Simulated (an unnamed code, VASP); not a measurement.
# Two plane-wave programs on CsSiI3

The input INCAR:

```
SYSTEM = CsSiI3
ALGO = Normal
EDIFF = 1E-6
ENCUT = 520
ISIF = 2
ISMEAR = 0
LASPH = .TRUE.
LCHARG = .TRUE.
LELF = .TRUE.
LREAL = .FALSE.
LVHAR = .TRUE.
LWAVE = .FALSE.
NBANDS = 25
NELM = 80
PREC = Accurate
SIGMA = 0.1
```

Contents of KPOINTS:

```
k-points
0
G
  3 3 3
  0 0 0
```

The input POSCAR:

```
CsSiI3
1.0
    4.2423069864      2.4492970806      3.6911687748
   -4.2423069864      2.4492970806      3.6911687748
    0.0000000000     -4.8985941612      3.6911687748
Cs Si I
1 1 3
Direct
    0.0010120000      0.0010120000      0.0010120000
    0.4626670000      0.4626670000      0.4626670000
    0.5018760000      0.5018760000      0.0293840000
    0.5018760000      0.0293840000      0.5018760000
    0.0293840000      0.5018760000      0.5018760000
```

Input for the unnamed code:

```yaml
crystal:
  lattice:
    - [4.2423069864, 2.4492970806, 3.6911687748]
    - [-4.2423069864, 2.4492970806, 3.6911687748]
    - [0.0, -4.8985941612, 3.6911687748]
  atoms:
    - { symbol: Cs, position: [0.001012, 0.001012, 0.001012] }
    - { symbol: Si, position: [0.462667, 0.462667, 0.462667] }
    - { symbol: I, position: [0.501876, 0.501876, 0.029384] }
    - { symbol: I, position: [0.501876, 0.029384, 0.501876] }
    - { symbol: I, position: [0.029384, 0.501876, 0.501876] }
basis:
  ecutwfc: 420
kpoints:
  mp_grid: { grid: [3, 3, 3] }
hamiltonian:
  xc: lda
scf:
  occupations: { method: gaussian, width: 0.1 }
output:
  forces: true
  stress: true
  eigenvalues: true
```

The cell comes from a database or a generator and needn't be the stable form of this composition.

Alike in both runs: task single point; functional LDA; k mesh 3 × 3 × 3; occupations gaussian, width 0.1 eV; no spin polarisation.

```csv
,VASP,unnamed code
version,VASP 6.6.1,unnamed code
potentials or method,"VASP PAW LDA potentials, release 64 (Cs_sv, Si, I)","scalar-relativistic, plane waves, PAW"
plane-wave cutoff (eV),520,420
valence electrons in the cell,34,64
```

The unnamed code gave:

```
gap on the k mesh at the Fermi level (eV) : 2.58
least direct gap on the mesh (eV)         : 2.58
pressure (GPa)                            : -2.0
rms of the force components (eV/Å)        : 0.065
```

Estimate VASP's values.

gap on the k mesh at the Fermi level (eV): 2.58; least direct gap on the mesh (eV): 2.58; pressure (GPa): -2.0; rms of the force components (eV/Å): 0.066.

Atom by atom the forces differ by 0.001 eV/Å (rms over components). The two sets of potentials don't hold the same shells in valence.

Caveats: spin-orbit coupling is left out, which moves the levels of the heavy elements; an odd mesh through Γ misses points on the zone boundary, where band edges often lie. Expect the measured gap to be larger: semilocal functionals such as LDA lack the derivative discontinuity.
